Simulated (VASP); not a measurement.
Level of theory: optB88-vdW, VASP's PBE PAW potentials (set 64) (plane waves; VASP). For the first row: Run with 520 eV cut-off, 7×7×7 Γ-centred mesh, Gaussian smearing of 0.050 eV, potentials Li_sv Se.

```csv
system,energy (eV/atom)
Li2Se (antifluorite),-2.6334
Li (bcc),-0.9780
Se (trig),-1.8650
```

The references are the elements' solids at the same level; no temperature or zero-point terms are added.

What is the formation energy per atom of Li$_{2}$Se?

The references average (2×(-0.9780) + 1×(-1.8650))/3 = -1.2737 eV, so the formation energy is -2.6334 − (-1.2737) = -1.360 eV/atom. Measured: -1.450 eV/atom at 298 K (as given by Yubo Zhang et al., npj Computational Materials (2018), doi:10.1038/s41524-018-0065-z).
